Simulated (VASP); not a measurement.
A run of VASP 6.6.1:

File INCAR:

```
PREC = Accurate
ENCUT = 300
EDIFF = 1E-6
ISMEAR = 1
SIGMA = 0.1
LREAL = F
LASPH = T
NELM = 60
ALGO = Fast
ISIF = 2
LWAVE = F
LCHARG = F
GGA = PS
ICORELEVEL = 2
CLNT = 1
CLN = 4
CLL = 3
CLZ = 1
NELECT = 161.0
KPAR = 4
```

KPOINTS

```
Automatic mesh
0
Gamma
  6 6 3
```

The input POSCAR:

```
Hf
1.0
    6.3934000000      0.0000000000      0.0000000000
   -3.1967000000      5.5368468170      0.0000000000
    0.0000000000      0.0000000000     10.1156000000
Hf Hf
1 15
Direct
    0.1666666666      0.3333333334      0.1250000000
    0.1666666666      0.3333333334      0.6250000000
    0.1666666666      0.8333333333      0.1250000000
    0.1666666666      0.8333333333      0.6250000000
    0.6666666666      0.3333333334      0.1250000000
    0.6666666666      0.3333333334      0.6250000000
    0.6666666666      0.8333333333      0.1250000000
    0.6666666666      0.8333333333      0.6250000000
    0.3333333334      0.1666666666      0.3750000000
    0.3333333334      0.1666666666      0.8750000000
    0.3333333334      0.6666666666      0.3750000000
    0.3333333334      0.6666666666      0.8750000000
    0.8333333334      0.1666666666      0.3750000000
    0.8333333334      0.1666666666      0.8750000000
    0.8333333333      0.6666666666      0.3750000000
    0.8333333333      0.6666666666      0.8750000000
```

Potentials or basis: VASP PAW PBE potentials, release 64 (Hf_pv).

Command:

```bash
$ cat potpaw_PBE.64/Hf_pv/POTCAR potpaw_PBE.64/Hf_pv/POTCAR > POTCAR
$ mpirun -np 4 vasp_std > vasp.out
```

Hardware: 4 MPI ranks on Intel(R) Xeon(R) Platinum 8488C (Sapphire Rapids), on a shared host.

Problem. Estimate the wall time of this run.

Solution. Wall time 2.1 min on 4 MPI ranks on Intel(R) Xeon(R) Platinum 8488C (Sapphire Rapids) (shared host), peak memory 0.35 GiB a rank. Counts: scf iterations 26, k points 14.
